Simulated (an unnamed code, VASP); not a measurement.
**Cross-check of CdO (Monteponite) between VASP and the unnamed code**

Aim: how closely do two programs agree when they are given the same cell, functional and k mesh?

Method: plane waves, with VASP 6.6.1 beside it; band structure at HSE06 and band structure at HSE06, spin-orbit coupling, in the unnamed code.

### Step 1. Set-up

It takes space group Fm-3m (No. 225, cubic). The conventional cell has a = 4.699 Å, b = 4.699 Å, c = 4.699 Å, α = 90.00°, β = 90.00°, γ = 90.00°. Nearest to Cd lie 6 O at 2.35 Å. O has 6 Cd at 2.35 Å nearest. Farther neighbours and most contacts between anions are not listed.

Structure file:

```cif
data_structure
_symmetry_space_group_name_H-M 'P 1'
_symmetry_Int_Tables_number 1
_cell_length_a 3.3227
_cell_length_b 3.3227
_cell_length_c 3.3227
_cell_angle_alpha 60.000
_cell_angle_beta 60.000
_cell_angle_gamma 60.000
_cell_volume 25.94
loop_
_atom_site_label
_atom_site_type_symbol
_atom_site_fract_x
_atom_site_fract_y
_atom_site_fract_z
_atom_site_occupancy
Cd1 Cd 0.00000 0.00000 0.00000 1
O2 O 0.50000 0.50000 0.50000 1
```

### Step 2. The unnamed code: band structure, HSE06

The unnamed code runs on its default PAW (the set named soft_2) files.

The same path points are solved in both programs, so levels can be compared one by one.

Input file input.yaml:

```yaml
crystal:
  lattice:
    - [0.0, 2.3495, 2.3495]
    - [2.3495, 0.0, 2.3495]
    - [2.3495, 2.3495, 0.0]
  atoms:
    - { symbol: Cd, position: [0.0, 0.0, 0.0] }
    - { symbol: O, position: [0.5, 0.5, 0.5] }
hamiltonian:
  xc: { exchange: pbe, correlation: pbe, exx: { coeff: 0.25, omega: 0.2 } }
  pseudopotentials: { kind: paw }
kpoints:
  mp_grid: { grid: [5, 5, 5] }
  band_path:
    path:
      - [0.0, 0.0, 0.0]
      - [0.5, 0.0, 0.5]
      - [0.5, 0.2, 0.7]
      - [0.4, 0.35, 0.75]
      - [0.15, 0.15, 0.3]
      - [0.2, 0.2, 0.2]
      - [0.5, 0.5, 0.5]
      - [0.55, 0.4, 0.55]
      - [0.6, 0.25, 0.65]
      - [0.5, 0.25, 0.75]
      - [0.5, 0.5, 0.5]
      - [0.375, 0.375, 0.75]
      - [0.5, 0.0, 0.5]
    npoints: 1
scf:
  occupations: { method: gaussian, width: 0.02 }
  n_extra_bands: 7
output:
  forces: true
  stress: true
  eigenvalues: true
```

The run is started by

```sh
$ dft run input.yaml --threads 4 --pin off --max-ram 9216MiB --backend cpu --events-out ev --progress --plain --runs-dir out
```

Numbers of over 12 decimals in the logs are rounded to 6 here.

The program printed:

```text
Warning: output.stress: scf.convergence.dr2_threshold = 1e-7 eV (the SCF's general default) is looser than the 2e-10 eV advised for a printed stress (1e-10 eV for each atom of the cell: 2). What an SCF threshold leaves in a stress goes as its square root, and in the free energy as the threshold itself, and one threshold admits the most on a small cell: [figures from the program's tests cut] Set scf.convergence.dr2_threshold to 2e-10 eV or tighter. The threshold is an SCF's pass mark: one that does not reach it within its budget of iterations ends unconverged, or closes short of it on a stop that the run arms, and scf.convergence.dr2_threshold's page says what that costs each kind of run
Warning: output.stress: scf.exx.energy_threshold = 1e-6 eV is looser than the 2e-8 eV advised for a stress under a hybrid functional (1e-8 eV for each atom of the cell: 2). Every SCF of the exchange loop can meet its threshold on dr2 while the loop round them stops early: no threshold on dr2 bounds what that leaves in the stress. Set scf.exx.energy_threshold to 2e-8 eV or tighter. The threshold is the loop's pass mark: a loop that does not reach it within its budget of cycles ends unconverged, and scf.exx.energy_threshold's page has the law
scf.n_extra_bands = 7 over 13 filled bands (N_el = 26.0): the run solves 20 bands
Engine: dft, x86_64-unknown-linux-gnu
Pseudopotentials: kind: paw
Pseudopotential: Cd, paw, valence charge 20, recommended cutoff 420 eV (normal), Cd.paw
Pseudopotential: O, paw, valence charge 6, recommended cutoff 420 eV (normal), O.paw
Functional definition: unnamed
  parameter a_1 = 0.25
  parameter omega_1 = 0.2/angstrom
  exchange = pbe_x + (-a_1)*pbe_x_sr(omega_1) + a_1*exact_x_sr(omega_1)
  correlation = pbe_c
Crystal: 2 atoms, lattice volume = 25.939 Å³
Basis set: ecut = 420 eV, 531 PW (Γ), exchange–correlation on 48×48×48 points (8 copies of the dense FFT grid, shifted against one another)
Bands: 20, of which v1, the nominal top of the filled ones, is band 13 counted from 1 (12 counted from 0)
Symmetry: 48 space group operations
Space group: Fm-3m (ITA 225), of the structure as read, at distance tolerance 3.0e-5 Å
k-points: 10 of 125
Non-local potential: Cd, projectors of the file, l = 0: 3, l = 1: 2, l = 2: 2, l = 3: 1
Non-local potential: O, projectors of the file, l = 0: 2, l = 1: 2, l = 2: 1
PAW form: soft (Blöchl's): semilocal exchange-correlation on the pseudo side does not see the compensation charge
PAW frozen core: Cd, regenerated for the run's functional, and the local potential with it (the file was generated under x = pbe(κ = 0.804, μ = 0.219515), c = pbe(β = 0.066725))
PAW frozen core: O, regenerated for the run's functional, and the local potential with it (the file was generated under x = pbe(κ = 0.804, μ = 0.219515), c = pbe(β = 0.066725))
PAW one-centre angular grid: Cd, 590 points (default); XC on 64 Gauss nodes
PAW one-centre angular grid: O, 110 points (default); XC on 96 Gauss nodes
Initial density: superposition of atomic densities (neutral atoms: chi_scale 0, normalization atom), corrected by the library's trained network
Initial wavefunctions: pseudopotential atomic-orbital guess
Functional: x = pbe(κ = 0.804, μ = 0.219515), c = pbe(β = 0.066725), warm-up for x = pbe(κ = 0.804, μ = 0.219515) + 0.25 (exact − pbe) at short range (hse, ω = 0.2 Å⁻¹), c = pbe(β = 0.066725)
SCF iter   1: F=—  HF=-8821.412778 eV  |F-HF|=—  |Δ(HF+E_count)|=         —  Δρ=9.77e-4  dr2=9.15e-5  ethr=1.77e-3  ⟨swp⟩=8.9  Hψ=928  notcnv=0
preconditioner: auto → none  [insulator: Δε(μ)=2.106 eV  Ē_g=20.048 eV  σ=0.020 eV  W_gap=0.95  n_scr=14 (ndim 8)  ℏωp=30.9 eV  f_vac=0.000  D(μ)=2.39/eV (n_scr^D=26)]
SCF iter   2: F=—  HF=-8821.412903 eV  |F-HF|=—  |Δ(HF+E_count)|=   1.25e-4  Δρ=3.53e-4  dr2=1.01e-5  ethr=3.52e-7  ⟨swp⟩=4.4  Hψ=564  notcnv=0  defer=2
SCF iter   3: F=—  HF=-8821.412934 eV  |F-HF|=—  |Δ(HF+E_count)|=   3.12e-5  Δρ=1.56e-4  dr2=1.74e-6  ethr=3.90e-8  ⟨swp⟩=3.1  Hψ=355  notcnv=0  defer=2
iter 4 solved again at ethr=3.14e-11 eV; its pass at ethr=6.69e-9 eV (dr2=8.16e-9 eV) is discarded
SCF iter   4: F=—  HF=-8821.412942 eV  |F-HF|=—  |Δ(HF+E_count)|=   7.62e-6  Δρ=9.45e-6  dr2=8.03e-9  ethr=3.14e-11  ⟨swp⟩=2.6  Hψ=768  notcnv=0  defer=1
SCF iter   5: F=—  HF=-8821.412942 eV  |F-HF|=—  |Δ(HF+E_count)|=   4.46e-9  Δρ=3.53e-6  dr2=1.79e-9  ethr=3.09e-11  ⟨swp⟩=3.1  Hψ=459  notcnv=0  defer=1
SCF iter   6: F=-8821.412942 eV  HF=-8821.412942 eV  |F-HF|=7.82e-11  |Δ(HF+E_count)|=  6.02e-10  Δρ=7.56e-7  dr2=8.37e-11  ethr=6.87e-12  ⟨swp⟩=2.7  Hψ=348  notcnv=0
SCF 1 converged in 6 iterations: F = -8821.412942 eV  dr2 = 8.37e-11
  greatest PAW one-centre occupation: 1.000 electrons in one spin orbital (limit 2), on the Cd atom at site 0 (counted from 0), in its partial waves of l = 1
Initial density: handed on by an earlier stage of this run
Initial wavefunctions: those handed on with the density
Functional: x = pbe(κ = 0.804, μ = 0.219515) + 0.25 (exact − pbe) at short range (hse, ω = 0.2 Å⁻¹), c = pbe(β = 0.066725)
Exchange kernel: α = 0.2500, screened, ω = 0.2000 Å⁻¹, Wigner–Seitz truncation, v(0) = 1109.1497 eV·Å³, q-mesh 5×5×5, nearest image of the exchange supercell L = 16.61 Å, pair-density grid 15×15×15, without the augmentation charges, whose exchange is taken in its separable form by FFT convolution over the k-point mesh (sized by the pseudopotential files, 20×20×20 at the most), smooth part of the exact exchange by density-matrix convolution
Frozen-core exchange: fock
iter 1 solved again at ethr=1.31e-4 eV; its pass at ethr=1.00e-1 eV (dr2=3.40e-2 eV) is discarded
SCF iter   1: F=—  HF=-8824.871420 eV  |F-HF|=—  |Δ(HF+E_count)|=         —  Δρ=1.21e-2  dr2=3.49e-2  ethr=1.31e-4  ⟨swp⟩=3.6  Hψ=873  notcnv=0
preconditioner: auto → none  [insulator: Δε(μ)=0.956 eV  Ē_g=22.658 eV  σ=0.020 eV  W_gap=1.00  n_scr=14 (ndim 8)  ℏωp=30.9 eV  f_vac=0.000  D(μ)=0.00/eV (n_scr^D=0)]
SCF iter   2: F=—  HF=-8824.875438 eV  |F-HF|=—  |Δ(HF+E_count)|=   4.02e-3  Δρ=6.90e-3  dr2=4.80e-3  ethr=1.23e-4  ⟨swp⟩=3.2  Hψ=485  notcnv=0
SCF iter   3: F=—  HF=-8824.874715 eV  |F-HF|=—  |Δ(HF+E_count)|=   7.23e-4  Δρ=2.22e-3  dr2=4.93e-4  ethr=1.80e-5  ⟨swp⟩=2.1  Hψ=399  notcnv=0  defer=1
SCF iter   4: F=—  HF=-8824.874583 eV  |F-HF|=—  |Δ(HF+E_count)|=   1.33e-4  Δρ=4.24e-4  dr2=3.46e-5  ethr=1.88e-6  ⟨swp⟩=3.1  Hψ=458  notcnv=0
SCF iter   5: F=-8824.874568 eV  HF=-8824.874569 eV  |F-HF|=9.16e-7  |Δ(HF+E_count)|=   1.42e-5  Δρ=1.18e-4  dr2=1.23e-6  ethr=1.30e-7  ⟨swp⟩=3.0  Hψ=350  notcnv=0
SCF 2 stopped early in 5 iterations: F = -8824.874568 eV  dr2 = 1.23e-6
  greatest PAW one-centre occupation: 1.001 electrons in one spin orbital (limit 2), on the Cd atom at site 0 (counted from 0), in its partial waves of l = 1
hybrid outer 1: dexx = +1.461e-2 eV, tail = 3.60e-5 eV
Exchange kernel: α = 0.2500, screened, ω = 0.2000 Å⁻¹, Wigner–Seitz truncation, v(0) = 1109.1497 eV·Å³, q-mesh 5×5×5, nearest image of the exchange supercell L = 16.61 Å, pair-density grid 15×15×15, without the augmentation charges, whose exchange is taken in its separable form by FFT convolution over the k-point mesh (sized by the pseudopotential files, 20×20×20 at the most), smooth part of the exact exchange by density-matrix convolution
Frozen-core exchange: fock
SCF iter   1: F=—  HF=-8824.874516 eV  |F-HF|=—  |Δ(HF+E_count)|=         —  Δρ=9.73e-5  dr2=1.21e-6  ethr=6.92e-7  ⟨swp⟩=3.5  Hψ=465  notcnv=0
preconditioner: auto → none  [insulator: Δε(μ)=1.065 eV  Ē_g=22.604 eV  σ=0.020 eV  W_gap=1.00  n_scr=14 (ndim 8)  ℏωp=30.9 eV  f_vac=0.006  D(μ)=0.00/eV (n_scr^D=0)]
SCF iter   2: F=—  HF=-8824.874516 eV  |F-HF|=—  |Δ(HF+E_count)|=   2.60e-7  Δρ=4.13e-5  dr2=1.60e-7  ethr=4.32e-9  ⟨swp⟩=3.7  Hψ=456  notcnv=0
SCF iter   3: F=—  HF=-8824.874516 eV  |F-HF|=—  |Δ(HF+E_count)|=   3.43e-8  Δρ=1.94e-5  dr2=2.96e-8  ethr=5.67e-10  ⟨swp⟩=2.3  Hψ=338  notcnv=0  defer=1
SCF iter   4: F=-8824.874516 eV  HF=-8824.874516 eV  |F-HF|=5.15e-9  |Δ(HF+E_count)|=   1.08e-9  Δρ=5.80e-6  dr2=5.59e-9  ethr=1.14e-10  ⟨swp⟩=3.2  Hψ=431  notcnv=0  defer=2
SCF 3 converged in 4 iterations: F = -8824.874516 eV  dr2 = 5.59e-9
  Residual-converged pass: ⟨swp⟩=2.9  Hψ=354  notcnv=0  max |occ|·‖R‖ = 2.1e-6 eV (tolerance 2.4e-6 eV)  dr2=5.54e-9  dr2_onsite=9.79e-10  max |Δocc| = 2.8e-316
hybrid outer 2: dexx = +4.964e-7 eV, tail = 3.48e-8 eV, Δε = 2.63e-3 eV (about 9.39e-5 eV left of the loop's levels)
NSCF: frozen V_eff on 13 k-points
hybrid SCF converged: 2 outer / 9 inner (+6 warm-up), last move |dexx| = 4.96e-7 eV, tail = 3.48e-8 eV
Stability not checked: this state was not tested for a lower state beside it, because the functional holds exact exchange (a hybrid, or Hartree-Fock), whose exchange loop this test does not read (fock_operator; see scf.lower_state_search)
Free energy (F): -8824.874516 eV
Frozen-core exchange: fock
Harris-Foulkes:  -8824.874516 eV  (|F-HF|=5.15e-9)
Internal energy: -8824.874516 eV  (E = F + TS)
E sigma→0 (E₀):  -8824.874516 eV
Fermi energy:    12.059079 eV
--- Per-component energies (eV) ---
  E_band       = -420.957367
  E_kinetic    = 681.904141
  E_local      = -3039.281069  (includes V_loc(G=0)·N_el)
  E_nonlocal   = 83.677707
  E_hartree    = 1411.258197
  E_xc         = -199.661064
  E_vxc        = -249.734226  (∫ρ·V_xc dr)
  E_exx        = -108.119092  (= α·E_x^exact, valence–valence)
  E_paw        = -4190.426881  (= ΣΔE_a)
  E_vpaw       = -503.809904  (= ΣTr[D̂ρ^β])
  E_aug_tail   = 0.002375  (compensation charges beyond the density's cutoff)
  E_ewald      = -3463.600073
  E_core_change = -0.628759  (= ΣΔE_core)
  E_smearing   = -0.000000  (= −TS)
  E_closure    = 0.000000  (closes the sum)
  Σ components = -8824.874516   (vs F -8824.874516, Δ=0.00e0)
--- Forces (eV/Å), atoms counted from 1 ---
  atom   1  Cd     0.00000000    -0.00000000    -0.00000000
  atom   2  O      0.00000000    -0.00000000    -0.00000000
  max |Σ_I F_I| component: 1.74e-29 eV/Å
--- Stress (GPa, compression-positive) ---
        0.581473      -0.000000       0.000000
        0.000000       0.581473      -0.000000
       -0.000000      -0.000000       0.581473
  P = ⅓ Tr σ = 0.5815 GPa (5.815 kbar)
--- Band table (eV; the first three rows and the last of 10) ---
  k-point 0: bands = [... 9 lower, 4.3583, 10.2663, 10.2663, 10.2663, 12.5912, 27.7486, 30.4536, 30.4536, ... 3 higher]
  k-point 1: bands = [... 9 lower, 4.3302, 8.5021, 10.7647, 10.7647, 14.9881, 24.6596, 28.2151, 28.2151, ... 3 higher]
  k-point 2: bands = [... 9 lower, 4.6037, 7.5877, 11.5259, 11.5259, 17.2611, 21.4375, 25.7194, 25.7194, ... 3 higher]
  k-point 9: bands = [... 9 lower, 4.8170, 8.1102, 8.9289, 10.2849, 19.3389, 21.5840, 22.6885, 25.4036, ... 3 higher]
```

Wall time 9.2 s (4 threads of Intel Xeon Platinum 8488C (Sapphire Rapids), shared host); peak memory 0.68 GiB; 32 s of CPU time.

The column dr2 measures how far the density is from self-consistency, as an energy; F and HF (Harris–Foulkes) agree once it is small.

### Step 3. VASP: band structure, HSE06

The same cell, functional, mesh and smearing now go to VASP, with its own data sets and cutoff.

Lines of VASP's logs that name or quote its potential files are left out.

Input file INCAR:

```
SYSTEM = CdO
PREC = Accurate
ENCUT = 520
EDIFF = 1E-06
NELM = 100
ISMEAR = 0
SIGMA = 0.02
LREAL = .FALSE.
ALGO = Normal
LHFCALC = .TRUE.
AEXX = 0.25
GGA = PE
HFSCREEN = 0.2
LASPH = .TRUE.
NBANDS = 15
PRECFOCK = Fast
LORBIT = 11
LWAVE = .FALSE.
LCHARG = .FALSE.
KPAR = 4
```

Input file POSCAR:

```
CdO
1.0
    0.0000000000      2.3495000000      2.3495000000
    2.3495000000      0.0000000000      2.3495000000
    2.3495000000      2.3495000000      0.0000000000
Cd O
1 1
Direct
    0.0000000000      0.0000000000      0.0000000000
    0.5000000000      0.5000000000      0.5000000000
```

Input file KPOINTS:

```
Automatic mesh
0
Gamma
5 5 5
0 0 0
```

Input file KPOINTS_OPT:

```
Line mode
6
Line-mode
Reciprocal
  0.00000000   0.00000000   0.00000000 GAMMA
  0.50000000   0.00000000   0.50000000 X

  0.50000000   0.00000000   0.50000000 X
  0.50000000   0.25000000   0.75000000 W

  0.50000000   0.25000000   0.75000000 W
  0.37500000   0.37500000   0.75000000 K

  0.37500000   0.37500000   0.75000000 K
  0.00000000   0.00000000   0.00000000 GAMMA

  0.00000000   0.00000000   0.00000000 GAMMA
  0.50000000   0.50000000   0.50000000 L

  0.50000000   0.50000000   0.50000000 L
  0.62500000   0.25000000   0.62500000 U

  0.62500000   0.25000000   0.62500000 U
  0.50000000   0.25000000   0.75000000 W

  0.50000000   0.25000000   0.75000000 W
  0.50000000   0.50000000   0.50000000 L

  0.50000000   0.50000000   0.50000000 L
  0.37500000   0.37500000   0.75000000 K

  0.62500000   0.25000000   0.62500000 U
  0.50000000   0.00000000   0.50000000 X
```

PAW data sets: Cd and O (PBE family, release 64).

The run is started by

```sh
$ mpirun -np 4 vasp_std
```

The program printed:

```text
[banner, memory and clock lines left out]
running    4 mpi-ranks, on    1 nodes
 distrk:  each k-point on    1 cores,    4 groups
 distr:  one band on    1 cores,    1 groups

 POSCAR found type information on POSCAR CdO
 POSCAR found :  2 types and       2 ions
 LDA part: xc-table for (Slater+PW92), standard interpolation
 found WAVECAR, reading the header
 POSCAR, INCAR and KPOINTS ok, starting setup
 FFT: planning ... GRIDC
 FFT: planning ... GRID_SOFT
 FFT: planning ... GRID
 reading WAVECAR
 the WAVECAR file was read successfully
 initial charge from wavefunction
 entering main loop
       N       E                     dE             d eps       ncg     rms          rms(c)
DAV:   1    -0.100113374541E+02   -0.10011E+02   -0.40742E-01   300   0.665E+00    0.139E+00
DAV:   2    -0.100156057821E+02   -0.42683E-02   -0.32445E-02   328   0.193E+00    0.852E-01
DAV:   3    -0.100133719741E+02    0.22338E-02   -0.42809E-03   356   0.747E-01    0.518E-01
DAV:   4    -0.100129766942E+02    0.39528E-03   -0.48411E-04   335   0.341E-01    0.310E-01
DAV:   5    -0.100128212117E+02    0.15548E-03   -0.15267E-04   300   0.154E-01    0.183E-01
DAV:   6    -0.100127753348E+02    0.45877E-04   -0.22861E-05   300   0.503E-02    0.109E-01
DAV:   7    -0.100127594820E+02    0.15853E-04   -0.57581E-06   307   0.285E-02    0.658E-02
DAV:   8    -0.100127547625E+02    0.47195E-05   -0.25406E-06   300   0.187E-02    0.396E-02
DAV:   9    -0.100127531959E+02    0.15666E-05   -0.79280E-07   150   0.106E-02    0.239E-02
DAV:  10    -0.100127526532E+02    0.54269E-06   -0.29967E-07   150   0.648E-03
   1 F= -.10012753E+02 E0= -.10012753E+02  d E =-.596058E-15
 Start KPOINTS_OPT (optional k-point list driver)
k-point batch [1-10\60]
       N       E                     dE             ncg
DAV:   1     0.464584127250E+03   -0.56346E+04      308
DAV:   2    -0.100869170370E+04   -0.14733E+04      349
DAV:   3    -0.106481303941E+04   -0.56121E+02      349
DAV:   4    -0.106529532412E+04   -0.48228E+00      384
DAV:   5    -0.106529673436E+04   -0.14102E-02      391
DAV:   6    -0.106529673862E+04   -0.42575E-05      368
DAV:   7    -0.106529673865E+04   -0.27126E-07      304
[...]
k-point batch [51-60\60]
       N       E                     dE             ncg
DAV:   1     0.387216421795E+03   -0.76699E+04      308
DAV:   2    -0.101573022401E+04   -0.14029E+04      363
DAV:   3    -0.107246609950E+04   -0.56736E+02      349
DAV:   4    -0.107293403211E+04   -0.46793E+00      391
DAV:   5    -0.107293560310E+04   -0.15710E-02      391
DAV:   6    -0.107293560769E+04   -0.45956E-05      377
DAV:   7    -0.107293560771E+04   -0.18279E-07      297
```

Hardware: 4 MPI ranks of AMD EPYC 7R43 (Zen 3), shared host.

From OUTCAR (step 3):

```text
ion  position               nearest neighbor table
   1  0.000  0.000  0.000-   2 2.35   2 2.35   2 2.35   2 2.35   2 2.35   2 2.35
   2  0.500  0.500  0.500-   1 2.35   1 2.35   1 2.35   1 2.35   1 2.35   1 2.35

  LATTYP: Found a face centered cubic cell.
 ALAT       =     4.6990000000

 Subroutine GETGRP returns: Found 48 space group operations
 (whereof 48 operations were pure point group operations)

The static configuration has the point symmetry O_h .

 Found     10 irreducible k-points:

   k-points           NKPTS =     10   k-points in BZ     NKDIM =    125   number of bands    NBANDS=     15

   dimension x,y,z NGX =    28 NGY =   28 NGZ =   28
   dimension x,y,z NGXF=    56 NGYF=   56 NGZF=   56

   ENCUT  =  520.0 eV  38.22 Ry    6.18 a.u.   6.18  6.18  6.18*2*pi/ulx,y,z

   NELECT =      18.0000    total number of electrons

 k-points in reciprocal lattice and weights: Automatic mesh
   0.00000000  0.00000000  0.00000000       0.008
   0.20000000  0.00000000  0.00000000       0.064
   0.40000000  0.00000000  0.00000000       0.064
   0.20000000  0.20000000  0.00000000       0.048
   0.40000000  0.20000000  0.00000000       0.192
  -0.40000000  0.20000000  0.00000000       0.192
  -0.20000000  0.20000000  0.00000000       0.096
   0.40000000  0.40000000  0.00000000       0.048
  -0.40000000  0.40000000  0.00000000       0.096
  -0.40000000  0.40000000  0.20000000       0.192

  exchange ACFDT corr.  =         0.00000000  see jH, gK, PRB 81, 115126

 average (electrostatic) potential at core
       1 -31.2509       2 -65.6797

 E-fermi :   0.9791

 k-point     1 :       0.0000    0.0000    0.0000
  band No.  band energies     occupation
    ...
      5      -6.2616      2.00000
      6      -6.2616      2.00000
      7      -0.3586      2.00000
      8      -0.3586      2.00000
      9      -0.3586      2.00000
     10       1.9034      0.00000
     11      17.5762      0.00000
     12      19.7909      0.00000
     13      19.7909      0.00000
     14      19.7909      0.00000
    ...

 k-point     2 :       0.2000    0.0000    0.0000
  band No.  band energies     occupation
    ...
      5      -6.2918      2.00000
      6      -6.2918      2.00000
      7      -2.1509      2.00000
      8       0.1278      2.00000
      9       0.1279      2.00000
     10       4.3130      0.00000
     11      14.0930      0.00000
     12      17.6028      0.00000
     13      17.6028      0.00000
     14      19.4618      0.00000
    ...

 k-point     3 :       0.4000    0.0000    0.0000
  band No.  band energies     occupation
    ...
      5      -6.0187      2.00000
      6      -6.0187      2.00000
      7      -3.0767      2.00000
      8       0.8692      2.00000
      9       0.8693      2.00000
     10       6.5985      0.00000
     11      10.7921      0.00000
     12      15.1403      0.00000
     13      15.1404      0.00000
     14      20.3365      0.00000
    ...

  energy-cutoff  :      520.00
  volume of cell :       25.94
      direct lattice vectors                 reciprocal lattice vectors
     0.000000000  2.349500000  2.349500000    -0.212811236  0.212811236  0.212811236
     2.349500000  0.000000000  2.349500000     0.212811236 -0.212811236  0.212811236
     2.349500000  2.349500000  0.000000000     0.212811236  0.212811236 -0.212811236

 POSITION                                       TOTAL-FORCE (eV/Angst)
 -----------------------------------------------------------------------------------
      0.00000      0.00000      0.00000         0.000000     -0.000000      0.000000
      2.34950      2.34950      2.34950        -0.000000      0.000000     -0.000000
 -----------------------------------------------------------------------------------
    total drift:                               -0.000016      0.000025      0.000007

  FREE ENERGIE OF THE ION-ELECTRON SYSTEM (eV)
  ---------------------------------------------------
  free  energy   TOTEN  =       -10.0127526532 eV

  energy  without entropy=      -10.0127526532  energy(sigma->0) =      -10.01275265

 total charge
# of ion       s       p       d       tot
------------------------------------------
    1        0.300   0.250   9.692  10.241
    2        1.569   3.406   0.000   4.975
--------------------------------------------------
tot          1.868   3.656   9.692  15.216

[... 3 further parts left out ...]
```

The k-mesh is coarse for exact exchange; levels may shift by about 0.1 eV on a finer one. Spin-orbit coupling is off here; it would split degenerate levels.

(Continued in part 2 of 2.)

[Lines on the potential files, build, host, timing and source positions are cut from VASP's logs without a mark.]

[Logs are printed without paths, hosts, clocks, repeated set-up lines and the standing remarks that a program may print on its own settings, such as how far it seeks lower states.]

[Hosts, paths, dates, database ids (printed as entryN), source tags and the programs' standing remarks are cut or masked in the printed files.]
